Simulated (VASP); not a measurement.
CaC2:

```
CELL_PARAMETERS angstrom
-1.93430 1.93430 3.20211
1.93430 -1.93430 3.20211
1.93430 1.93430 -3.20211
ATOMIC_POSITIONS crystal
Ca 0.00000 0.00000 0.00000
C 0.40211 0.40211 0.00000
C 0.59789 0.59789 0.00000
```

The cell comes from a database or a generator and needn't be the stable form of this composition.

* Program: VASP 6.6.1
* Task: relaxation of cell and atoms
* Functional: LDA
* Potentials or basis: VASP PAW LDA potentials, release 64 (Ca_sv, C)
* Cutoff: 600 eV
* k mesh: 8 × 8 × 8
* Occupations: gaussian, width 0.02 eV
* Spin: no spin polarisation

At the start: pressure -4.2 GPa; volume 15.97 Å³/atom.

**Question.** Where does the relaxation end?

**Answer.** Over 11 steps the energy falls by 16.5 meV/atom and the volume is 14.82 Å³/atom (-7.2 %); space group I4/mmm (No. 139, to 0.05 Å).

The path:
| step | energy change (eV) | largest force (eV/Å) | pressure (GPa) | volume (Å³) |
| --- | --- | --- | --- | --- |
| 1 | 0.0000 | 0.1757 | -4.17 | 47.92 |
| 2 | -0.0418 | 0.8297 | 0.46 | 45.10 |
| 3 | -0.0419 | 0.8530 | 0.64 | 45.00 |
| 4 | -0.0249 | 1.7792 | -1.28 | 43.93 |
| 5 | -0.0476 | 0.0678 | -0.05 | 44.64 |
| 6 | -0.0484 | 0.0590 | -0.10 | 44.63 |
| 7 | -0.0494 | 0.0340 | -0.21 | 44.58 |
| 8 | -0.0493 | 0.1597 | 0.14 | 44.51 |
| 9 | -0.0494 | 0.0223 | -0.11 | 44.56 |
| 10 | -0.0494 | 0.0109 | -0.05 | 44.51 |
| 11 | -0.0494 | 0.0008 | 0.00 | 44.47 |

Final structure:
```
Ca C
1.0
    -1.88121    1.88121    3.14134
     1.88121   -1.88121    3.14134
     1.88121    1.88121   -3.14134
Ca C
1 2
Direct
  0.00000 0.00000 0.00000
  0.40031 0.40031 0.00000
  0.59969 0.59969 0.00000
```

The LDA cell relaxation behind this (3 atoms in its input) took 4.7 min on one MPI rank of Intel Xeon Platinum 8259CL (Skylake/Cascade Lake). The command was `mpirun -np 1 vasp_std > vasp.out`. The host was shared with other jobs, which can slow a run.
